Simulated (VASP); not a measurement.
# The (2 1 1) face of Li (space group 229): relaxation and electronic structure

Aim: model the (2 1 1) face of Li (space group 229) by a slab and find how far its highest filled level lies below the vacuum.

Program: VASP 6.6.1. Level of theory: PBE with D3(BJ); plane waves and PAW (Li). Results are calculated unless marked as measured.

### 1. Starting point

The cell holds 8 atoms: 8 Li. Cell: a = 5.820 Å, b = 7.847 Å, c = 26.029 Å, α = 90.0°, β = 90.0°, γ = 160.7°. It derives from Li (Lithium). Vacuum lies along c.

### 2. Relaxing the slab

The free atoms relax, while those held by selective dynamics keep their cut positions.

INCAR

```
SYSTEM = Li
PREC = Normal
ENCUT = 300
EDIFF = 1E-05
NELM = 120
ISMEAR = 0
SIGMA = 0.05
LREAL = .FALSE.
ALGO = Fast
GGA = PE
IVDW = 12
NBANDS = 12
LORBIT = 11
LWAVE = .FALSE.
LCHARG = .FALSE.
KPAR = 4
LASPH = .TRUE.
IBRION = 2
NSW = 40
ISIF = 2
EDIFFG = -0.03
POTIM = 0.4
MAXMIX = 40
IDIPOL = 3
LDIPOL = .TRUE.
DIPOL = 0.5 0.5 0.5
```

POSCAR

```
Li
1.0
    5.8195156884      0.0000000000      0.0000000000
   -7.4066563307      2.5917898158      0.0000000000
    0.0000000000      0.0000000000     26.0286600801
Li
8
Selective dynamics
Direct
    0.7500000000      0.7500000000      0.6926464910  T T T
    0.4166666670      0.9166666670      0.6376046370  T T T
    0.0833333330      0.0833333330      0.5825627820  T T T
    0.7500000000      0.2500000000      0.5275209270  F F F
    0.4166666670      0.4166666670      0.4724790730  F F F
    0.0833333330      0.5833333330      0.4174372180  T T T
    0.7500000000      0.7500000000      0.3623953630  T T T
    0.4166666670      0.9166666670      0.3073535090  T T T
```

KPOINTS

```
Automatic mesh
0
Gamma
12 12 1
0 0 0
```

PAW data sets: Li (PBE family, release 64).

Launch:

```
$ mpirun -np 4 vasp_std
```

The program printed:

```text
[banner, memory and clock lines left out]
running    4 mpi-ranks, on    1 nodes
 distrk:  each k-point on    1 cores,    4 groups
 distr:  one band on    1 cores,    1 groups

 POSCAR found type information on POSCAR Li
 POSCAR found :  1 types and       8 ions
 LDA part: xc-table for (Slater+PW92), standard interpolation
 POSCAR, INCAR and KPOINTS ok, starting setup
 FFT: planning ... GRIDC
 FFT: planning ... GRID_SOFT
 FFT: planning ... GRID
 WAVECAR not read
 entering main loop
       N       E                     dE             d eps       ncg     rms          rms(c)
DAV:   1    -0.529204714015E+01   -0.52920E+01   -0.15264E+03  1176   0.258E+02
DAV:   2    -0.150782183030E+02   -0.97862E+01   -0.92451E+01  1644   0.375E+01
DAV:   3    -0.156484308627E+02   -0.57021E+00   -0.56294E+00  1560   0.902E+00
DAV:   4    -0.156707263587E+02   -0.22295E-01   -0.22285E-01  1644   0.216E+00
DAV:   5    -0.156720920422E+02   -0.13657E-02   -0.13657E-02  1860   0.466E-01    0.183E+00
RMM:   6    -0.144817116998E+02    0.11904E+01   -0.40679E-01  1181   0.132E+00    0.122E+00
RMM:   7    -0.142732020740E+02    0.20851E+00   -0.97266E-02  1198   0.800E-01    0.579E-01
RMM:   8    -0.141653419048E+02    0.10786E+00   -0.16232E-01  1176   0.851E-01    0.351E-01
RMM:   9    -0.141841727624E+02   -0.18831E-01   -0.24670E-02  1178   0.478E-01    0.228E-01
RMM:  10    -0.141552617372E+02    0.28911E-01   -0.13663E-02  1179   0.346E-01    0.795E-02
RMM:  11    -0.141575671059E+02   -0.23054E-02   -0.71626E-03  1185   0.228E-01    0.804E-02
RMM:  12    -0.141581771536E+02   -0.61005E-03   -0.21596E-03  1180   0.157E-01    0.298E-02
RMM:  13    -0.141592543598E+02   -0.10772E-02   -0.74736E-04  1191   0.945E-02    0.133E-02
RMM:  14    -0.141595083760E+02   -0.25402E-03   -0.24508E-04  1194   0.557E-02    0.857E-03
RMM:  15    -0.141595753569E+02   -0.66981E-04   -0.67920E-05  1124   0.311E-02    0.354E-03
RMM:  16    -0.141596284727E+02   -0.53116E-04   -0.21351E-05  1000   0.184E-02    0.261E-03
RMM:  17    -0.141597195822E+02   -0.91109E-04   -0.16465E-05   937   0.123E-02    0.159E-03
RMM:  18    -0.141597340382E+02   -0.14456E-04   -0.35391E-06   807   0.726E-03    0.965E-04
RMM:  19    -0.141597654339E+02   -0.31396E-04   -0.53790E-06   804   0.589E-03    0.496E-04
RMM:  20    -0.141597659728E+02   -0.53892E-06   -0.57241E-07   615   0.340E-03
   1 F= -.15175592E+02 E0= -.15172939E+02  d E =-.151756E+02
 curvature:   0.00 expect dE= 0.000E+00 dE for cont linesearch  0.000E+00
 trial: gam= 0.00000 g(F)=  0.327E-02 g(S)=  0.000E+00 ort = 0.000E+00 (trialstep = 0.100E+01)
 search vector abs. value=  0.327E-02
 bond charge predicted
       N       E                     dE             d eps       ncg     rms          rms(c)
DAV:   1    -0.141624390208E+02   -0.26736E-02   -0.30237E-03  1476   0.210E-01    0.156E-02
RMM:   2    -0.141623993404E+02    0.39680E-04   -0.11394E-04  1176   0.455E-02    0.279E-03
RMM:   3    -0.141624004749E+02   -0.11344E-05   -0.24410E-05  1041   0.243E-02
   2 F= -.15178818E+02 E0= -.15176224E+02  d E =-.322591E-02
[... from here on, the cycles between the ionic steps are left out ...]
   3 F= -.15187944E+02 E0= -.15185498E+02  d E =-.123520E-01
   4 F= -.15203391E+02 E0= -.15201137E+02  d E =-.277987E-01
   5 F= -.15221033E+02 E0= -.15218757E+02  d E =-.454408E-01
   6 F= -.15222326E+02 E0= -.15220104E+02  d E =-.467334E-01
   7 F= -.15231543E+02 E0= -.15229322E+02  d E =-.921723E-02
   8 F= -.15253592E+02 E0= -.15251240E+02  d E =-.312663E-01
   9 F= -.15271431E+02 E0= -.15268520E+02  d E =-.491054E-01
  10 F= -.15274523E+02 E0= -.15271529E+02  d E =-.309167E-02
  11 F= -.15274557E+02 E0= -.15271558E+02  d E =-.312566E-02
 curvature:  -9.29 expect dE=-0.107E-02 dE for cont linesearch -0.883E-06
 trial: gam= 0.33875 g(F)=  0.115E-03 g(S)=  0.000E+00 ort = 0.554E-05 (trialstep = 0.175E+02)
 search vector abs. value=  0.156E-03
 bond charge predicted
       N       E                     dE             d eps       ncg     rms          rms(c)
DAV:   1    -0.141999578543E+02   -0.99614E-03   -0.38867E-02  1240   0.809E-01    0.314E-02
RMM:   2    -0.141999317982E+02    0.26056E-04   -0.74298E-04  1193   0.138E-01    0.123E-02
RMM:   3    -0.141999413263E+02   -0.95281E-05   -0.20380E-04  1244   0.741E-02    0.647E-03
RMM:   4    -0.141999478974E+02   -0.65712E-05   -0.42379E-05  1122   0.321E-02
  12 F= -.15276249E+02 E0= -.15273229E+02  d E =-.169187E-02
 trial-energy change:   -0.001692  1 .order   -0.001674   -0.002048   -0.001300
 step:  47.9489(harm= 47.9489)  dis= 0.05913  next Energy=   -15.277361 (dE=-0.280E-02)
 reached required accuracy - stopping structural energy minimisation
```

Run time: 1.9 min. Hardware: 4 MPI ranks of Intel Xeon 6975P-C (Granite Rapids), shared host; peak memory 1.6 GiB.

The logs omit lines about the potential files and the build; timing stands in the text.

OUTCAR, selected parts (step 2):

```text
ion  position               nearest neighbor table
   1  0.750  0.750  0.693-   3 3.04   2 3.04   2 3.04
   2  0.417  0.917  0.638-   1 3.04   1 3.04   3 3.04   3 3.04   4 3.04
   3  0.083  0.083  0.583-   1 3.04   5 3.04   4 3.04   4 3.04   2 3.04   2 3.04
   4  0.750  0.250  0.528-   6 3.04   5 3.04   5 3.04   3 3.04   3 3.04   2 3.04
   5  0.417  0.417  0.472-   4 3.04   4 3.04   3 3.04   6 3.04   6 3.04   7 3.04
   6  0.083  0.583  0.417-   4 3.04   8 3.04   7 3.04   7 3.04   5 3.04   5 3.04
   7  0.750  0.750  0.362-   8 3.04   8 3.04   6 3.04   6 3.04   5 3.04
   8  0.417  0.917  0.307-   7 3.04   7 3.04   6 3.04

  LATTYP: Found a simple orthorhombic cell.
 ALAT       =     3.0391429495
 B/A-ratio  =     1.6329931618
 C/A-ratio  =     8.5644737718

 Subroutine GETGRP returns: Found  4 space group operations
 (whereof  2 operations were pure point group operations)

The static configuration has the point symmetry C_1h.
 The point group associated with its full space group is C_2h.

 Found     49 irreducible k-points:

   k-points           NKPTS =     49   k-points in BZ     NKDIM =     49   number of bands    NBANDS=     12

   dimension x,y,z NGX =    28 NGY =   36 NGZ =  112
   dimension x,y,z NGXF=    56 NGYF=   72 NGZF=  224

   ENCUT  =  300.0 eV  22.05 Ry    4.70 a.u.   8.22 11.08 36.76*2*pi/ulx,y,z

   NELECT =       8.0000    total number of electrons

 k-points in reciprocal lattice and weights: Automatic mesh
   0.00000000  0.00000000  0.00000000       0.007
   0.08333333  0.00000000  0.00000000       0.028
   0.16666667  0.00000000  0.00000000       0.028
   0.25000000  0.00000000  0.00000000       0.014
   0.33333333  0.00000000  0.00000000       0.028
   0.41666667  0.00000000  0.00000000       0.028
   0.50000000  0.00000000  0.00000000       0.007
   0.00000000  0.08333333  0.00000000       0.028
   0.08333333  0.08333333  0.00000000       0.028
[...]
0.25000000  0.50000000  0.00000000       0.014
   0.50000000  0.50000000  0.00000000       0.007

 Edisp (eV)   -1.07560

 dipolmoment           0.000000      0.000000     -0.000000 electrons x Angstroem

 average (electrostatic) potential at core
       1 -33.1947       2 -32.6329       3 -32.4326       4 -32.4502       5 -32.4503
       6 -32.4325       7 -32.6329       8 -33.1947

 E-fermi :  -1.5156

 k-point     1 :       0.0000    0.0000    0.0000
  band No.  band energies     occupation
      1      -4.9244      2.00000
      2      -4.4200      2.00000
      3      -3.5239      2.00000
      4      -2.4209      2.00000
      5      -1.4164      0.00499
      6      -1.2693      0.00000
      7      -0.6550      0.00000
      8      -0.2293      0.00000
      9       0.5292      0.00000
    ...

 k-point     2 :       0.0833    0.0000    0.0000
  band No.  band energies     occupation
      1      -4.7135      2.00000
      2      -4.2092      2.00000
      3      -3.3115      2.00000
      4      -2.2056      2.00000
      5      -1.8055      2.00000
      6      -1.2600      0.00000
      7      -1.2012      0.00000
      8      -0.4190      0.00000
      9       0.1978      0.00000
     10       0.7176      0.00000
    ...

 k-point     3 :       0.1667    0.0000    0.0000
  band No.  band energies     occupation
    ...
      2      -3.5768      2.00000
      3      -2.6868      2.00000
      4      -2.5683      2.00000
      5      -2.0250      2.00000
      6      -1.5583      1.77232
      7      -1.1012      0.00000
      8      -0.6086      0.00000
      9       0.1744      0.00000
     10       0.4511      0.00000
     11       2.2174      0.00000
    ...

 Edisp (eV)   -1.07630

  Total      -1.52741    -1.23955    -0.17397    -0.28204    -0.22219     0.13606
  in kB      -6.23346    -5.05868    -0.70997    -1.15104    -0.90675     0.55527
  external pressure =       -4.00 kB  Pullay stress =        0.00 kB

  energy-cutoff  :      300.00
  volume of cell :      392.59
      direct lattice vectors                 reciprocal lattice vectors
     5.819515688  0.000000000  0.000000000     0.171835605  0.491061144  0.000000000
    -7.406656331  2.591789816  0.000000000     0.000000000  0.385833756  0.000000000
     0.000000000  0.000000000 26.028660080     0.000000000  0.000000000  0.038419189

 POSITION                                       TOTAL-FORCE (eV/Angst)
 -----------------------------------------------------------------------------------
     -1.23839      2.02229     17.59103         0.008653     -0.014130     -0.010717
     -4.25519      2.19708     16.38911         0.006099     -0.009959     -0.009305
     -0.17109      0.27939     14.99116        -0.003615      0.005904      0.009966
      2.51297      0.64795     13.73066         0.019704     -0.032177     -0.033050
     -0.66131      1.07991     12.29800        -0.019704      0.032177      0.033050
     -3.79676      1.44847     11.03750         0.003615     -0.005904     -0.009966
     -1.29980      2.12257      9.63955        -0.006099      0.009959      0.009305
     -4.31660      2.29736      8.43763        -0.008653      0.014130      0.010717
 -----------------------------------------------------------------------------------
    total drift:                                0.000052     -0.000003     -0.000004

  FREE ENERGIE OF THE ION-ELECTRON SYSTEM (eV)
  ---------------------------------------------------
  free  energy   TOTEN  =       -15.2762487236 eV

  energy  without entropy=      -15.2702099830  energy(sigma->0) =      -15.27322935

 reached required accuracy - stopping structural energy minimisation

 vacuum level on the upper side and lower side of the slab         1.497         1.497

 total charge
# of ion       s       p       d       tot
------------------------------------------
    1        0.121   0.066   0.000   0.187
    2        0.115   0.093   0.000   0.208
    3        0.114   0.106   0.000   0.221
    4        0.115   0.101   0.000   0.216
    5        0.115   0.101   0.000   0.216
    6        0.114   0.106   0.000   0.221
    7        0.115   0.093   0.000   0.208
    8        0.121   0.066   0.000   0.187
--------------------------------------------------
tot          0.930   0.732   0.000   1.662

[... 3 further parts left out ...]
```

CONTCAR:

```
Li
   1.00000000000000
     5.8195156884000001    0.0000000000000000    0.0000000000000000
    -7.4066563306999997    2.5917898157999999    0.0000000000000000
     0.0000000000000000    0.0000000000000000   26.0286600800999999
  Li
     8
Selective dynamics
Direct
     0.7802662293600335    0.7802662293600335    0.6758332752207369   T   T   T
     0.3477068151954493    0.8477068151954494    0.6296562167728171   T   T   T
     0.1077989923132642    0.1077989923132642    0.5759483526583281   T   T   T
     0.7500000000000000    0.2500000000000000    0.5275209269999976   F   F   F
     0.4166666670000012    0.4166666670000012    0.4724790730000024   F   F   F
     0.0588676736867334    0.5588676736867334    0.4240516473416719   T   T   T
     0.8189598518045518    0.8189598518045518    0.3703437832271827   T   T   T
     0.3864004376399676    0.8864004376399677    0.3241667247792633   T   T   T
```

Dispersion corrections of this kind ignore metallic screening and tend to overbind metals. The run keeps the 4 symmetry operations of its start, so it cannot find a distortion of lower symmetry.

The steps of the relaxation:

| step | energy less that of the first step (eV) | largest force (eV/Å) |
| --- | --- | --- |
| 1 | 0.0000 | 0.1742 |
| 2 | -0.0032 | 0.1705 |
| 3 | -0.0124 | 0.1580 |
| 4 | -0.0278 | 0.1296 |
| 5 | -0.0454 | 0.0901 |
| 6 | -0.0467 | 0.1338 |
| 7 | -0.0560 | 0.1258 |
| 8 | -0.0780 | 0.0986 |
| 9 | -0.0958 | 0.0444 |
| 10 | -0.0989 | 0.0312 |
| 11 | -0.0990 | 0.0312 |
| 12 | -0.1007 | 0.0197 |

The atoms that moved most (Å):

```
atom      dx      dy      dz  length
 Li1  -0.048   0.078  -0.438   0.447
 Li8   0.048  -0.078   0.438   0.447
 Li7  -0.109   0.179   0.207   0.294
 Li2   0.109  -0.179  -0.207   0.294
 Li6   0.039  -0.063   0.172   0.188
 Li3  -0.039   0.063  -0.172   0.188
```

The relaxed structure:

```
Li
1.0
     5.81952    0.00000    0.00000
    -7.40666    2.59179    0.00000
     0.00000    0.00000   26.02866
Li
8
Direct
  0.78027 0.78027 0.67583
  0.34771 0.84771 0.62966
  0.10780 0.10780 0.57595
  0.75000 0.25000 0.52752
  0.41667 0.41667 0.47248
  0.05887 0.55887 0.42405
  0.81896 0.81896 0.37034
  0.38640 0.88640 0.32417
```

Numbers from this step:

```yaml
electronic_cycles: 71
electrons: 8
free_energy_toten: -15.28 eV
energy_at_zero_smearing: -15.27 eV
fermi_energy: -1.516 eV
metallic: yes
dipole_moment: 0, 0, 0 e·Å
```

The run ended after 12 ionic steps, 0.101 eV below its first step, once the forces on the free atoms met EDIFFG = -0.03.

(Part 1 of 2 ends here.)

[Lines on the potential files, build, host, timing and source positions are cut from VASP's logs without a mark.]

[Logs are printed without paths, hosts, clocks, repeated set-up lines and the standing remarks that a program may print on its own settings, such as how far it seeks lower states.]

[Hosts, paths, dates, database ids (printed as entryN), source tags and the programs' standing remarks are cut or masked in the printed files.]

[Runs that stopped without an error message from VASP are left out.]

[In band tables of VASP the shares of atoms and orbitals are scaled to a sum of 1 inside the atoms' spheres.]
